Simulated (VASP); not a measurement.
# Li2O: Li into a neighbouring Li vacancy, part 2 of 5

How hard is this move in Li2O: Li into a neighbouring Li vacancy? Both ends are relaxed first, then a band of images between them. The start is a computed cell from the Materials Project.

VASP 6.6.1; PBEsol; plane waves and PAW (O, Li).

So far. Step 2 (Relax the host): The run ended after 3 ionic steps, 0.009 eV below its first step, once forces and stress met EDIFFG = -0.02.

### Step 3. Relax the start

System of this step: Li23O12. The cell holds 35 atoms: 12 O and 23 Li. Cell: a = 6.501 Å, b = 6.501 Å, c = 9.752 Å, α = 60.0°, β = 60.0°, γ = 60.0°. It derives from Li2O. Nearest the centre at fractional (0.250, 0.250, 0.000): Li26 at 1.12 Å, O4 at 1.63 Å, O7 at 1.63 Å, Li27 at 2.55 Å, Li17 at 2.56 Å, Li29 at 2.56 Å, Li30 at 2.57 Å, Li20 at 2.57 Å. The cell carries charge −1.

A path needs two true minima; the start is relaxed with symmetry off.

This cell carries charge -1, set by NELECT and balanced by a uniform background.

The input, INCAR:

```
SYSTEM = Li23O12
PREC = Normal
ENCUT = 400
EDIFF = 1E-05
NELM = 120
ISMEAR = 0
SIGMA = 0.05
LREAL = Auto
ALGO = Fast
GGA = PS
NELECT = 96
NBANDS = 72
LORBIT = 11
LWAVE = .FALSE.
LCHARG = .FALSE.
KPAR = 6
IBRION = 2
NSW = 60
ISIF = 2
EDIFFG = -0.05
POTIM = 0.4
MAXMIX = 40
ISYM = 0
```

The input, POSCAR:

```
Li23O12
1.0
    0.0000000000      4.5970340762      4.5970340762
    4.5970340762      0.0000000000      4.5970340762
    6.8955511143      6.8955511143      0.0000000000
O Li
12 23
Direct
    0.0017543290     -0.0003167192      0.0012134857
    0.0057752186     -0.0038332074      0.3321091006
    0.0032252181     -0.0016390980      0.6662020084
    0.0006112696      0.5017672770     -0.0003250766
    0.0001988779      0.4977035988      0.3327282407
   -0.0018524571      0.5005800857      0.6680168489
    0.5011591352     -0.0011237116     -0.0015187225
    0.5056044636     -0.0012245774      0.3333503538
    0.5014082496     -0.0021686185      0.6602489003
    0.5018558821      0.4990896054     -0.0006176002
    0.4921526261      0.5062045538      0.3353395877
    0.4984054823      0.5044792620      0.6696053894
    0.1228973311      0.1278312462      0.4132883344
    0.1206067482      0.1264207845      0.7493689971
    0.1228878166      0.6266846470      0.0820012783
    0.1237683614      0.6240289503      0.4175909741
    0.1263449263      0.6250509664      0.7516881417
    0.6272806933      0.1205377261      0.0839349706
    0.6227453271      0.1312331825      0.4150611475
    0.6216443910      0.1269899482      0.7486151754
    0.6233391486      0.6223877131      0.0852317773
    0.6268277175      0.6211416270      0.4160270675
    0.6225532627      0.6202734715      0.7538340844
    0.3764634044      0.3722421660      0.2525763886
    0.3789514715      0.3721511808      0.5828808426
    0.3690767960      0.3744763591      0.9196141985
    0.3759560652      0.8774170828      0.2480695339
    0.3684313187      0.8763689674      0.5829823051
    0.3731634520      0.8740510852      0.9198626367
    0.8769904718      0.3750473827      0.2499653696
    0.8734455523      0.3761418846      0.5851135480
    0.8729633316      0.3672440315      0.9210865440
    0.8722728209      0.8715260114      0.2519138336
    0.8747353732      0.8790168060      0.5816207621
    0.8793801914      0.8759225476      0.9156873651
```

The input, KPOINTS:

```
Automatic mesh
0
Gamma
2 2 2
0 0 0
```

The projector-augmented-wave data sets are O and Li (PBE family, release 64).

On the command line:

```sh
$ mpirun -np 6 vasp_std
```

Log:

```text
[banner, memory and clock lines left out]
running    6 mpi-ranks, on    1 nodes
 distrk:  each k-point on    1 cores,    6 groups
 distr:  one band on    1 cores,    1 groups

 POSCAR found type information on POSCAR O Li
 POSCAR found :  2 types and      35 ions
 [... a notice as in an earlier step ...]

 [... a notice as in an earlier step ...]

 LDA part: xc-table for (Slater+PW92), standard interpolation
 POSCAR, INCAR and KPOINTS ok, starting setup
 FFT: planning ... GRIDC
 FFT: planning ... GRID_SOFT
 FFT: planning ... GRID
 WAVECAR not read
 entering main loop
       N       E                     dE             d eps       ncg     rms          rms(c)
DAV:   1     0.393573295778E+03    0.39357E+03   -0.38356E+04  1152   0.959E+02
DAV:   2    -0.148569114853E+03   -0.54214E+03   -0.51782E+03  1472   0.230E+02
DAV:   3    -0.188221910147E+03   -0.39653E+02   -0.39384E+02  1352   0.666E+01
DAV:   4    -0.188627853936E+03   -0.40594E+00   -0.40550E+00  1376   0.715E+00
DAV:   5    -0.188632085263E+03   -0.42313E-02   -0.42305E-02  1368   0.708E-01BRMIX: very serious problems
 the old and the new charge density differ
 old charge density:    95.00000 new   95.99998
BRMIX: very serious problems
 the old and the new charge density differ
 old charge density:    95.00000 new   95.99998
BRMIX: very serious problems
 the old and the new charge density differ
 old charge density:    95.00000 new   95.99998
BRMIX: very serious problems
 the old and the new charge density differ
 old charge density:    95.00000 new   95.99998
BRMIX: very serious problems
 the old and the new charge density differ
 old charge density:    95.00000 new   95.99998
BRMIX: very serious problems
 the old and the new charge density differ
 old charge density:    95.00000 new   95.99998
    0.235E+01
RMM:   6    -0.169881416280E+03    0.18751E+02   -0.78353E+01  1152   0.244E+01    0.883E+00
RMM:   7    -0.169677659712E+03    0.20376E+00   -0.42641E+00  1152   0.523E+00    0.552E+00
RMM:   8    -0.169464363766E+03    0.21330E+00   -0.11711E+00  1152   0.495E+00    0.136E+00
RMM:   9    -0.169426831844E+03    0.37532E-01   -0.73431E-02  1152   0.896E-01    0.858E-01
RMM:  10    -0.169439396811E+03   -0.12565E-01   -0.32429E-01  1152   0.155E+00    0.798E-01
RMM:  11    -0.169427637093E+03    0.11760E-01   -0.20211E-02  1152   0.423E-01    0.428E-01
RMM:  12    -0.169424499470E+03    0.31376E-02   -0.16952E-02  1152   0.408E-01    0.455E-02
RMM:  13    -0.169424611887E+03   -0.11242E-03   -0.62865E-04  1152   0.809E-02    0.399E-02
RMM:  14    -0.169424609655E+03    0.22319E-05   -0.37803E-04  1152   0.524E-02    0.104E-02
RMM:  15    -0.169424612333E+03   -0.26776E-05   -0.27028E-05   935   0.162E-02
   1 F= -.16942461E+03 E0= -.16942461E+03  d E =-.169425E+03
 curvature:   0.00 expect dE= 0.000E+00 dE for cont linesearch  0.000E+00
 trial: gam= 0.00000 g(F)=  0.694E+00 g(S)=  0.000E+00 ort = 0.000E+00 (trialstep = 0.100E+01)
 search vector abs. value=  0.694E+00
 bond charge predicted
       N       E                     dE             d eps       ncg     rms          rms(c)
DAV:   1    -0.169880590864E+03   -0.45598E+00   -0.74462E+01  1224   0.310E+01    0.112E+00
RMM:   2    -0.170536958947E+03   -0.65637E+00   -0.40334E+00  1152   0.673E+00    0.506E+00
RMM:   3    -0.170114513162E+03    0.42245E+00   -0.43324E-01  1152   0.230E+00    0.301E+00
RMM:   4    -0.170003498407E+03    0.11101E+00   -0.16979E+00  1152   0.379E+00    0.988E-01
RMM:   5    -0.169977746683E+03    0.25752E-01   -0.11367E-01  1152   0.106E+00    0.216E-01
RMM:   6    -0.169982223017E+03   -0.44763E-02   -0.53617E-02  1152   0.683E-01    0.416E-01
RMM:   7    -0.169977689378E+03    0.45336E-02   -0.14528E-02  1152   0.368E-01    0.514E-02
RMM:   8    -0.169977956952E+03   -0.26757E-03   -0.28877E-03  1152   0.168E-01    0.676E-02
RMM:   9    -0.169977858331E+03    0.98621E-04   -0.17365E-04  1152   0.445E-02    0.425E-02
RMM:  10    -0.169977819135E+03    0.39196E-04   -0.14706E-04  1152   0.380E-02    0.494E-03
RMM:  11    -0.169977820430E+03   -0.12946E-05   -0.48609E-06   764   0.726E-03
   2 F= -.16997782E+03 E0= -.16997782E+03  d E =-.553208E+00
[... from here on, the cycles between the ionic steps are left out ...]
   3 F= -.17026527E+03 E0= -.17026527E+03  d E =-.840656E+00
   4 F= -.17039629E+03 E0= -.17039629E+03  d E =-.131027E+00
   5 F= -.17047932E+03 E0= -.17047932E+03  d E =-.214050E+00
   6 F= -.17052046E+03 E0= -.17052046E+03  d E =-.411390E-01
   7 F= -.17053560E+03 E0= -.17053560E+03  d E =-.562858E-01
   8 F= -.17055451E+03 E0= -.17055451E+03  d E =-.189077E-01
   9 F= -.17055653E+03 E0= -.17055653E+03  d E =-.209225E-01
  10 F= -.17056175E+03 E0= -.17056175E+03  d E =-.521950E-02
 trial-energy change:   -0.005219  1 .order   -0.005226   -0.007326   -0.003126
 step:   3.9779(harm=  3.9779)  dis= 0.01565  next Energy=  -170.562916 (dE=-0.639E-02)
 bond charge predicted
       N       E                     dE             d eps       ncg     rms          rms(c)
DAV:   1    -0.170562435155E+03   -0.68766E-03   -0.40566E-01  1360   0.253E+00    0.970E-02
RMM:   2    -0.170562934304E+03   -0.49915E-03   -0.75661E-03  1152   0.333E-01    0.176E-02
RMM:   3    -0.170562977597E+03   -0.43293E-04   -0.35612E-04  1152   0.798E-02    0.677E-03
RMM:   4    -0.170562981890E+03   -0.42933E-05   -0.37879E-05   962   0.222E-02
  11 F= -.17056298E+03 E0= -.17056298E+03  d E =-.645549E-02
 curvature:  -2.64 expect dE=-0.280E-02 dE for cont linesearch -0.236E-05
 trial: gam= 0.31493 g(F)=  0.106E-02 g(S)=  0.000E+00 ort = 0.617E-04 (trialstep = 0.262E+01)
 search vector abs. value=  0.152E-02
 reached required accuracy - stopping structural energy minimisation
```

The job ended after 5.9 min (6 MPI ranks of AMD EPYC 7571, shared host; peak memory 1.6 GiB; 35 min of CPU time).

Parts of OUTCAR (step 3):

```text
NELECT = 96

 ion  position               nearest neighbor table
   1  0.002  1.000  0.001-  32 1.95  29 1.97  15 1.98  35 1.99  18 1.99  33 2.00  14 2.01
   2  0.006  0.996  0.332-  27 1.97  13 1.97  16 1.98  34 1.99  33 2.01  30 2.01  19 2.03
   3  0.003  0.998  0.666-  28 1.94  14 1.97  17 1.98  35 1.99  34 1.99  31 2.01  13 2.01  20 2.03

 Found      8 irreducible k-points:

   k-points           NKPTS =      8   k-points in BZ     NKDIM =      8   number of bands    NBANDS=     72

   dimension x,y,z NGX =    32 NGY =   32 NGZ =   48
   dimension x,y,z NGXF=    64 NGYF=   64 NGZF=   96

   ENCUT  =  400.0 eV  29.40 Ry    5.42 a.u.  10.60 10.60 15.90*2*pi/ulx,y,z

 E-fermi :   1.0925

 k-point     1 :       0.0000    0.0000    0.0000
  band No.  band energies     occupation
    ...
     44       0.5391      2.00000
     45       0.5445      2.00000
     46       0.7728      2.00000
     47       0.7984      2.00000
     48       0.8005      2.00000
     49       5.7174      0.00000
     50       5.9141      0.00000
     51       6.5948      0.00000
     52       6.6069      0.00000
     53       6.7955      0.00000
    ...

 k-point     2 :       0.5000    0.0000    0.0000
  band No.  band energies     occupation
    ...
     44       0.3009      2.00000
     45       0.5349      2.00000
     46       0.5450      2.00000
     47       0.5965      2.00000
     48       0.6530      2.00000
     49       6.8002      0.00000
     50       6.8809      0.00000
     51       7.2907      0.00000
     52       7.4014      0.00000
     53       7.6146      0.00000
    ...

  Total       -2.2938612     -2.2929571     -2.2657871      0.0763479      0.0912196      0.0852117
  in kB      -12.6102386    -12.6052680    -12.4559042      0.4197136      0.5014694      0.4684416
  external PRESSURE =     -12.5571369 kB  Pullay stress =       0.0000000 kB

  energy-cutoff  :      400.00
  volume of cell :      291.44
      direct lattice vectors                 reciprocal lattice vectors
     0.000000000  4.597034076  4.597034076    -0.108765781  0.108765781  0.108765781
     4.597034076  0.000000000  4.597034076     0.108765781 -0.108765781  0.108765781
     6.895551114  6.895551114  0.000000000     0.072510520  0.072510520 -0.072510520

 POSITION                                       TOTAL-FORCE (eV/Angst)
 -----------------------------------------------------------------------------------
     11.43552     11.43735      9.14409         0.013240      0.000319      0.020025
      6.96767      6.96791      9.11082         0.015807      0.012706      0.012900
      4.58803      4.58695      0.01441        -0.009711     -0.007880      0.026232
      9.23689     11.43217      6.95409         0.006135      0.023510     -0.025391
      4.58116      2.29841      2.31598         0.027600      0.017608     -0.029770
      6.90035      4.62447      2.28319        -0.016834     -0.033093      0.002172
     11.43313      9.23878      6.95532         0.011550     -0.010867     -0.041007
      2.29921      4.58160      2.31660         0.015750      0.022666     -0.040312
      4.62425      6.89972      2.28311        -0.026717     -0.012622      0.000422
      2.32520      2.32640      4.56215         0.012232      0.004837     -0.002315
      4.58055      4.57980      4.59085         0.005476      0.009419      0.007181
      6.89152      6.89164      4.58603         0.006060      0.002758      0.021481
      3.45781      3.45571      1.13178         0.008636      0.014017     -0.025004
      5.74144      5.74028      1.13422        -0.013592     -0.007108     -0.010888
      3.44818      1.11344      3.44561         0.001740     -0.009473      0.013899
      5.75799      3.45961      3.43778         0.015113      0.007423     -0.004453
      8.05221      5.75156      3.45638         0.032515     -0.011774     -0.008634
      1.11313      3.44843      3.44409        -0.005373      0.016158      0.028884
      3.46083      5.75836      3.43627        -0.005939      0.011369     -0.001390
      5.75249      8.05240      3.45573        -0.015884      0.031519     -0.002823
      3.44470      3.44472      5.78140        -0.010972     -0.008230      0.000553
      5.65398      5.65378      5.82963        -0.011999     -0.014708      0.026737
      8.12157      8.12156      5.65121        -0.001897     -0.004815      0.018828
      3.44130      3.44161      3.45213        -0.022180     -0.019764      0.000606
      5.74834      5.74922      3.46505         0.020505      0.013852      0.017780
      8.05080      8.05162      3.21078         0.012048      0.004021      0.001600
      5.74610      3.21598      5.74085         0.009769     -0.016238      0.002960
      8.01380      5.76699      5.74988        -0.019193      0.021465     -0.000772
     10.57491      8.04648      5.74197        -0.015318     -0.023289     -0.002455
      3.21641      5.74531      5.73944        -0.020953      0.006512      0.009626
      5.76924      8.01325      5.75155         0.015365     -0.019011     -0.007805
      8.04592     10.57432      5.74289        -0.025020     -0.011870     -0.013682
      5.74786      5.75090      8.26968        -0.011701     -0.026426      0.002626
      8.06375      8.06298      7.99308         0.001704      0.004614     -0.013232
     10.32777     10.32716      8.05893         0.002041      0.012395      0.015420
 -----------------------------------------------------------------------------------
    total drift:                                0.012787      0.011297      0.019168

  FREE ENERGIE OF THE ION-ELECTRON SYSTEM (eV)
  ---------------------------------------------------
  free  energy   TOTEN  =      -170.5629818904 eV

  energy  without entropy=     -170.5629818904  energy(sigma->0) =     -170.56298189

 total charge
# of ion       s       p       d       tot
------------------------------------------
    1        1.559   3.528   0.000   5.087
    2        1.558   3.522   0.000   5.081
    3        1.556   3.513   0.000   5.069
    4        1.559   3.529   0.000   5.087
    5        1.557   3.494   0.000   5.051
    6        1.556   3.499   0.000   5.055
    7        1.559   3.529   0.000   5.088
    8        1.557   3.494   0.000   5.051
    9        1.556   3.499   0.000   5.055
   10        1.557   3.494   0.000   5.051
   11        1.557   3.496   0.000   5.052
   12        1.557   3.496   0.000   5.052
   13        0.138   0.292   0.000   0.431
   14        0.140   0.297   0.000   0.436
   15        0.141   0.301   0.000   0.442
   16        0.137   0.290   0.000   0.427
   17        0.139   0.294   0.000   0.433
   18        0.141   0.301   0.000   0.442
   19        0.137   0.290   0.000   0.427
   20        0.139   0.294   0.000   0.433
   21        0.140   0.298   0.000   0.439
   22        0.129   0.268   0.000   0.397
   23        0.128   0.265   0.000   0.394
   24        0.143   0.305   0.000   0.448
   25        0.136   0.285   0.000   0.421
   26        0.132   0.273   0.000   0.405
   27        0.128   0.262   0.000   0.389
   28        0.133   0.278   0.000   0.411
   29        0.132   0.272   0.000   0.404
   30        0.127   0.261   0.000   0.389
   31        0.133   0.278   0.000   0.411
   32        0.132   0.273   0.000   0.404
   33        0.129   0.266   0.000   0.395
   34        0.142   0.301   0.000   0.443
   35        0.156   0.341   0.000   0.497
--------------------------------------------------
tot         21.818  48.678   0.000  70.496

[... 1 part as in an earlier step ...]

[... 6 further parts left out ...]
```

Relaxation path:

| step | energy less that of the first step (eV) | largest force (eV/Å) |
| --- | --- | --- |
| 1 | 0.0000 | 1.5720 |
| 2 | -0.5532 | 0.8810 |
| 3 | -0.8407 | 0.4585 |
| 4 | -0.9717 | 0.3152 |
| 5 | -1.0547 | 0.4098 |
| 6 | -1.0958 | 0.2826 |
| 7 | -1.1110 | 0.2117 |
| 8 | -1.1299 | 0.1273 |
| 9 | -1.1319 | 0.1120 |
| 10 | -1.1371 | 0.0604 |
| 11 | -1.1384 | 0.0489 |

The atoms that moved most (Å):

| atom | dx | dy | dz | length |
| --- | --- | --- | --- | --- |
| Li33 | 0.004 | 0.004 | 0.253 | 0.253 |
| Li30 | -0.231 | -0.010 | -0.016 | 0.232 |
| Li27 | 0.002 | -0.223 | -0.021 | 0.224 |
| Li29 | 0.214 | -0.012 | 0.008 | 0.214 |
| Li32 | 0.006 | 0.210 | 0.042 | 0.214 |
| Li26 | -0.012 | 0.014 | -0.207 | 0.208 |
| Li22 | -0.070 | -0.097 | 0.093 | 0.151 |
| O2 | 0.098 | 0.054 | -0.092 | 0.145 |

Final coordinates:

```xyz
35
Lattice="0.0000 4.5970 4.5970 4.5970 0.0000 4.5970 6.8956 6.8956 0.0000" Properties=species:S:1:pos:R:3 pbc="T T T"
O    -0.0571   -0.0552   -0.0500
O     2.3706    2.3709   -0.0832
O     4.5880    4.5869    0.0144
O     2.3413   -0.0604    2.3571
O     4.5812    2.2984    2.3160
O     6.9003    4.6245    2.2832
O    -0.0595    2.3432    2.3583
O     2.2992    4.5816    2.3166
O     4.6242    6.8997    2.2831
O     2.3252    2.3264    4.5621
O     4.5805    4.5798    4.5908
O     6.8915    6.8916    4.5860
Li    3.4578    3.4557    1.1318
Li    5.7414    5.7403    1.1342
Li    3.4482    1.1134    3.4456
Li    5.7580    3.4596    3.4378
Li    8.0522    5.7516    3.4564
Li    1.1131    3.4484    3.4441
Li    3.4608    5.7584    3.4363
Li    5.7525    8.0524    3.4557
Li    3.4447    3.4447    5.7814
Li    5.6540    5.6538    5.8296
Li    8.1216    8.1216    5.6512
Li    3.4413    3.4416    3.4521
Li    5.7483    5.7492    3.4650
Li    8.0508    8.0516    3.2108
Li    5.7461    3.2160    5.7408
Li    8.0138    5.7670    5.7499
Li   10.5749    8.0465    5.7420
Li    3.2164    5.7453    5.7394
Li    5.7692    8.0133    5.7516
Li    8.0459   10.5743    5.7429
Li    5.7479    5.7509    8.2697
Li    8.0638    8.0630    7.9931
Li   10.3278   10.3272    8.0589
```

A gap read on the k-mesh alone can miss the band edges.

This step gave:

- electronic cycles: 90
- electrons: 96
- free energy (TOTEN): -170.5630 eV
- Fermi energy: 1.093 eV
- gap on the k-mesh: 4.903 eV
- least direct gap on the k-mesh: 4.917 eV

The run ended after 11 ionic steps, 1.138 eV below its first step, once the forces on the free atoms met EDIFFG = -0.05.

(Part 2 of 5 ends here.)

[Lines on the potential files, build, host, timing and source positions are cut from VASP's logs without a mark.]

[Logs are printed without paths, hosts, clocks, repeated set-up lines and the standing remarks that a program may print on its own settings, such as how far it seeks lower states.]

[Hosts, paths, dates, database ids (printed as entryN), source tags and the programs' standing remarks are cut or masked in the printed files.]

[Runs that stopped without an error message from VASP are left out.]
